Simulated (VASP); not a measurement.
# InAg3 (Pm-3m) in VASP: single point with r2SCAN

Aim: the single point of InAg3 with r2SCAN.

All numbers are computed with VASP 6.6.1; they aren't measurements. Logs are shortened: lines on timing, memory, paths and dates and some standing lists are left out, and cuts for length are marked.

## 1. The cell of the first run

The structure is cubic, space group Pm-3m (No. 221). Conventional cell: a = 4.144 Å, b = 4.144 Å, c = 4.144 Å, α = 90.00°, β = 90.00°, γ = 90.00°. Within 3.9 Å of In (site symmetry m-3m) lie 12 Ag at 2.93 Å. Ag (site symmetry 4/mmm) has 4 In at 2.93 Å and 8 Ag at 2.93 Å within 3.9 Å.

## 2. Single point, r2SCAN

File POSCAR:

```
InAg3
1.0
    4.1440000000      0.0000000000      0.0000000000
    0.0000000000      4.1440000000      0.0000000000
    0.0000000000      0.0000000000      4.1440000000
In Ag
1 3
Direct
    0.0000000000      0.0000000000      0.0000000000
    0.0000000000      0.5000000000      0.5000000000
    0.5000000000      0.0000000000      0.5000000000
    0.5000000000      0.5000000000      0.0000000000
```

File INCAR.step1:

```
SYSTEM = InAg3
PREC     = Accurate       ! precision mode
ENCUT    = 520            ! plane-wave cutoff, eV
ISMEAR   = -1             ! smearing method
SIGMA    = 0.05           ! smearing width, eV
LREAL    = .False.        ! projectors in reciprocal space
LASPH    = .True.         ! aspherical terms in the spheres
NELM     = 100            ! most SCF steps
NBANDS   = 31             ! bands
GGA      = PE             ! functional
ALGO     = Normal         ! electronic algorithm
EDIFF    = 1E-4           ! SCF threshold, eV
LWAVE    = .True.         ! write WAVECAR
LCHARG   = .False.        ! write CHGCAR
```

File INCAR.step2:

```
SYSTEM = InAg3
PREC     = Accurate       ! precision mode
ENCUT    = 520            ! plane-wave cutoff, eV
EDIFF    = 1E-6           ! SCF threshold, eV
ISMEAR   = -1             ! smearing method
SIGMA    = 0.05           ! smearing width, eV
LREAL    = .False.        ! projectors in reciprocal space
LASPH    = .True.         ! aspherical terms in the spheres
NELM     = 100            ! most SCF steps
ALGO     = Normal         ! electronic algorithm
ISIF     = 2              ! what is computed and relaxed
LWAVE    = .False.        ! write WAVECAR
LCHARG   = .False.        ! write CHGCAR
METAGGA  = R2SCAN         ! meta-GGA
LMIXTAU  = .True.       
NBANDS   = 31             ! bands
ISTART   = 1
```

File KPOINTS:

```
regular mesh
0
Gamma
  6 6 6
  0 0 0
```

Potentials or basis: VASP PAW PBE potentials, release 64 (In_d, Ag).

Started as:

```console
cat potpaw_PBE.64/In_d/POTCAR potpaw_PBE.64/Ag/POTCAR > POTCAR
cp INCAR.step1 INCAR
mpirun -np 1 vasp_std > vasp.out
cp INCAR.step2 INCAR
mpirun -np 1 vasp_std > vasp.out
```

OUTCAR:

```text
SYSTEM = InAg3
   PREC = Accurate
   ENCUT = 520
   EDIFF = 1E-6
   ISMEAR = -1
   LREAL = .False.
   LASPH = .True.
   NELM = 100
   ISIF = 2
   METAGGA = R2SCAN
   ISTART = 1

 ion  position               nearest neighbor table
   1  0.000  0.000  0.000-   2 2.93   3 2.93   4 2.93   2 2.93   3 2.93   2 2.93   4 2.93   2 2.93
                             3 2.93   4 2.93   3 2.93   4 2.93
   2  0.000  0.500  0.500-   1 2.93   3 2.93   4 2.93   1 2.93   4 2.93   1 2.93   3 2.93   1 2.93
                             3 2.93   4 2.93   4 2.93   3 2.93
   3  0.500  0.000  0.500-   1 2.93   2 2.93   4 2.93   1 2.93   4 2.93   2 2.93   4 2.93   4 2.93
                             1 2.93   2 2.93   1 2.93   2 2.93
   4  0.500  0.500  0.000-   1 2.93   2 2.93   3 2.93   2 2.93   3 2.93   1 2.93   3 2.93   3 2.93
                             1 2.93   2 2.93   2 2.93   1 2.93

  LATTYP: Found a simple cubic cell.
 ALAT       =     4.1440000000

  Lattice vectors:

 A1 = (   4.1440000000,   0.0000000000,   0.0000000000)
 A2 = (   0.0000000000,   4.1440000000,   0.0000000000)
 A3 = (   0.0000000000,   0.0000000000,   4.1440000000)

Analysis of symmetry for initial positions (statically):
=====================================================================
 Subroutine PRICEL returns:
 Original cell was already a primitive cell.

 Routine SETGRP: Setting up the symmetry group for a
 simple cubic supercell.

 Subroutine GETGRP returns: Found 48 space group operations
 (whereof 48 operations were pure point group operations)
 out of a pool of 48 trial point group operations.

The static configuration has the point symmetry O_h .

Analysis of symmetry for dynamics (positions and initial velocities):
=====================================================================
 Subroutine PRICEL returns:
 Original cell was already a primitive cell.

 Routine SETGRP: Setting up the symmetry group for a
 simple cubic supercell.

 Subroutine GETGRP returns: Found 48 space group operations
 (whereof 48 operations were pure point group operations)
 out of a pool of 48 trial point group operations.

The dynamic configuration has the point symmetry O_h .

 Subroutine INISYM returns: Found 48 space group operations
 (whereof 48 operations are pure point group operations),
 and found     1 'primitive' translations

----------------------------------------------------------------------------------------

                                     Primitive cell

  volume of cell :      71.1638

  direct lattice vectors                    reciprocal lattice vectors
     4.144000000  0.000000000  0.000000000     0.241312741  0.000000000  0.000000000
     0.000000000  4.144000000  0.000000000     0.000000000  0.241312741  0.000000000
     0.000000000  0.000000000  4.144000000     0.000000000  0.000000000  0.241312741

  length of vectors
     4.144000000  4.144000000  4.144000000     0.241312741  0.241312741  0.241312741

  position of ions in fractional coordinates (direct lattice)
     0.000000000  0.000000000  0.000000000
     0.000000000  0.500000000  0.500000000
     0.500000000  0.000000000  0.500000000
     0.500000000  0.500000000  0.000000000

  ion indices of the primitive-cell ions
   primitive index   ion index
                 1           1
                 2           2
                 3           3
                 4           4

----------------------------------------------------------------------------------------

 KPOINTS: regular mesh

Automatic generation of k-mesh.
 Grid dimensions read from file:
 generate k-points for:    6    6    6

 Generating k-lattice:

  Cartesian coordinates                     Fractional coordinates (reciprocal lattice)
     0.040218790  0.000000000  0.000000000     0.166666667  0.000000000  0.000000000
     0.000000000  0.040218790  0.000000000     0.000000000  0.166666667  0.000000000
     0.000000000  0.000000000  0.040218790     0.000000000  0.000000000  0.166666667

  Length of vectors
     0.040218790  0.040218790  0.040218790

  Shift w.r.t. Gamma in fractional coordinates (k-lattice)
     0.000000000  0.000000000  0.000000000

 Subroutine IBZKPT returns following result:
 ===========================================

 Found     20 irreducible k-points:

 Following reciprocal coordinates:
            Coordinates               Weight
  0.000000  0.000000  0.000000      1.000000
  0.166667  0.000000  0.000000      6.000000
  0.333333  0.000000  0.000000      6.000000
  0.500000  0.000000  0.000000      3.000000
  0.166667  0.166667  0.000000     12.000000
  0.333333  0.166667  0.000000     24.000000
[... 12 lines left out ...]
  0.500000  0.500000  0.333333      6.000000
  0.500000  0.500000  0.500000      1.000000
   k-points           NKPTS =     20   k-points in BZ     NKDIM =     20   number of bands    NBANDS=     31
   number of dos      NEDOS =    301   number of ions     NIONS =      4
   total plane-waves  NPLWV =  32768
   dimension x,y,z NGX =    32 NGY =   32 NGZ =   32
   dimension x,y,z NGXF=    64 NGYF=   64 NGZF=   64
   ions per type =               1   3
   NGX,Y,Z   is equivalent  to a cutoff of  12.84, 12.84, 12.84 a.u.
   NGXF,Y,Z  is equivalent  to a cutoff of  25.68, 25.68, 25.68 a.u.
 SYSTEM =  InAg3
   PREC   = accura    normal or accurate (medium, high low for compatibility)
   ISTART =      1    job   : 0-new  1-cont  2-samecut
   ICHARG =      0    charge: 1-file 2-atom 10-const
   ISPIN  =      1    spin polarized calculation?
   LNONCOLLINEAR =      F non collinear calculations
   LSORBIT =      F    spin-orbit coupling
   LASPH  =      T    aspherical Exc in radial PAW
   ENCUT  =  520.0 eV  38.22 Ry    6.18 a.u.   7.71  7.71  7.71*2*pi/ulx,y,z
   NELM   =    100;   NELMIN=  2; NELMDL=  0     # of ELM steps
   EDIFF  = 0.1E-05   stopping-criterion for ELM
   LREAL  =      F    real-space projection
   EDIFFG = 0.1E-04   stopping-criterion for IOM
   NSW    =      0    number of steps for IOM
   IBRION =     -1    ionic relax: 0-MD 1-quasi-New 2-CG
   NFREE  =      0    steps in history (QN), initial steepest desc. (CG)
   ISIF   =      2    stress and relaxation
   ISYM   =      2    0-nonsym 1-usesym 2-fastsym
   POTIM  = 0.5000    time-step for ionic-motion
   TEBEG  =    0.0;   TEEND  =   0.0 temperature during run
   PSTRESS=    0.0 pullay stress
   NELECT =      46.0000    total number of electrons
   NUPDOWN=      -1.0000    fix difference up-down
   EMIN   =  10.00;   EMAX   =-10.00  energy-range for DOS
   EFERMI =   0.00;   METHOD = LEGACY
   ISMEAR =    -1;   SIGMA  =   0.05  broadening in eV -4-tet -1-fermi 0-gaus
   EFERMI_NEDOS =   21; number of points for ismear=-14 and -15
   IALGO  =     38    algorithm
   IMIX   =      4    mixing-type and parameters
     AMIX     =   0.40;   BMIX     =  1.00
     AMIX_MAG =   1.60;   BMIX_MAG =  1.00
  volume/ion in A,a.u.               =      17.79       120.06
  Fermi-wavevector in a.u.,A,eV,Ry     =   1.415493  2.674894 27.260907  2.003620
  Thomas-Fermi vector in A             =   2.536926
   LORBIT       =      0    0 simple, 1 ext, 2 COOP (PROOUT), +10 PAW based schemes
   METAGGA = R2SCAN    functional components
   LHFCALC =     F    Hartree Fock is set to
   AEXX    =    0.0000 exact exchange contribution
   IVDW    =     0    specifies the selected vdW correction
   LEPSILON=     F    determine dielectric tensor
   LRPA    =     F    only Hartree local field effects (RPA)
 non-spin polarized calculation
  energy-cutoff  :      520.00
  volume of cell :       71.16
 maximum number of plane-waves:      1936
 NGX is ok and might be reduce to    32
   NGX = 15   NGY = 15   NGZ = 15

 number of electron      46.0000002 magnetization

 Free energy of the ion-electron system (eV)
  ---------------------------------------------------
  ext. energy  EPLUGINS =         0.00000000
  ---------------------------------------------------
  free energy    TOTEN  =       -86.78771029 eV

  energy without entropy =      -86.77837989  energy(sigma->0) =      -86.78304509

 E-fermi :   9.3643     XC(G=0): -12.9356

 val. band max:        9.2250348685   @ k =   0.5000   0.3333   0.1667
 cond. band min:       9.4150194702   @ k =   0.3333   0.1667   0.0000
 fundamental gap:      0.1899846018
 Fermi energy:         9.3642575891

 k-point     1 :       0.0000    0.0000    0.0000
  band No.  band energies     occupation
      1      -6.1706      2.00000
      2      -6.1706      2.00000
      3      -6.1359      2.00000
      4      -6.1359      2.00000
      5      -6.1359      2.00000
      6      -0.4633      2.00000
[... 23 lines left out ...]
     30      17.9641      0.00000
     31      19.1708      0.00000

 k-point     2 :       0.1667    0.0000    0.0000
  band No.  band energies     occupation
      1      -6.1641      2.00000
      2      -6.1492      2.00000
      3      -6.1340      2.00000
      4      -6.1307      2.00000
      5      -6.1307      2.00000
      6      -0.1904      2.00000
[... 23 lines left out ...]
     30      17.3737      0.00000
     31      18.1348      0.00000

 k-point     3 :       0.3333    0.0000    0.0000
  band No.  band energies     occupation
      1      -6.1511      2.00000
      2      -6.1302      2.00000
      3      -6.1203      2.00000
      4      -6.1203      2.00000
      5      -6.1063      2.00000
      6       0.5783      2.00000
[... 23 lines left out ...]
     30      16.5572      0.00000
     31      19.5738      0.00000

 k-point     4 :       0.5000    0.0000    0.0000
  band No.  band energies     occupation
      1      -6.1446      2.00000
      2      -6.1283      2.00000
      3      -6.1150      2.00000
      4      -6.1150      2.00000
      5      -6.0848      2.00000
      6       1.3607      2.00000
[... 499 lines left out ...]
     30      21.2733      0.00000
     31      22.3620      0.00000

 k-point    19 :       0.5000    0.5000    0.3333
  band No.  band energies     occupation
      1      -6.1683      2.00000
      2      -6.1560      2.00000
      3      -6.1560      2.00000
      4      -6.0651      2.00000
      5      -6.0461      2.00000
      6       1.2614      2.00000
[... 23 lines left out ...]
     30      23.2182      0.00000
     31      23.2182      0.00000

 k-point    20 :       0.5000    0.5000    0.5000
  band No.  band energies     occupation
      1      -6.1698      2.00000
      2      -6.1698      2.00000
      3      -6.1698      2.00000
      4      -6.0497      2.00000
      5      -6.0497      2.00000
      6       1.1219      2.00000
[... 23 lines left out ...]
     30      23.4654      0.00000
     31      23.4654      0.00000

------------------------ aborting loop because EDIFF is reached ----------------------------------------

  FORCE on cell =-STRESS in cart. coord.  units (eV):
  Direction    XX          YY          ZZ          XY          YZ          ZX
  --------------------------------------------------------------------------------------
  -------------------------------------------------------------------------------------
  Total        1.3109918      1.3109918      1.3109918      0.0000000     -0.0000000     -0.0000000
  in kB       29.5155792     29.5155792     29.5155792      0.0000000     -0.0000000     -0.0000000
  external PRESSURE =      29.5155792 kB  Pullay stress =       0.0000000 kB

 VOLUME and BASIS-vectors are now :
 -----------------------------------------------------------------------------
  energy-cutoff  :      520.00
  volume of cell :       71.16
      direct lattice vectors                 reciprocal lattice vectors
     4.144000000  0.000000000  0.000000000     0.241312741  0.000000000  0.000000000
     0.000000000  4.144000000  0.000000000     0.000000000  0.241312741  0.000000000
     0.000000000  0.000000000  4.144000000     0.000000000  0.000000000  0.241312741

 POSITION                                       TOTAL-FORCE (eV/Angst)
 -----------------------------------------------------------------------------------
      0.00000      0.00000      0.00000         0.000000      0.000000      0.000000
      0.00000      2.07200      2.07200         0.000000      0.000000      0.000000
      2.07200      0.00000      2.07200         0.000000      0.000000      0.000000
      2.07200      2.07200      0.00000         0.000000      0.000000      0.000000
 -----------------------------------------------------------------------------------
    total drift:                                0.000000     -0.000000     -0.000000

  FREE ENERGIE OF THE ION-ELECTRON SYSTEM (eV)
  ---------------------------------------------------
  free  energy   TOTEN  =       -86.7877102882 eV

  energy  without entropy=      -86.7783798877  energy(sigma->0) =      -86.78304509
```

Run time: 73 s. Hardware: 1 thread of Intel Xeon 6975P-C, shared host; peak memory 0.2 GiB.

What came out:

```
Free energy            : -86.7877 eV
Pressure               : 3.0 GPa
Band gap on the k mesh : zero (band 23 reaches 12.68 eV, above the bottom of band 24 at 7.42 eV)
```

Caveat: the PAW data sets were made with another functional, which shifts forces and pressure a little; spin-orbit coupling is left out, which moves the levels of the heavy elements.
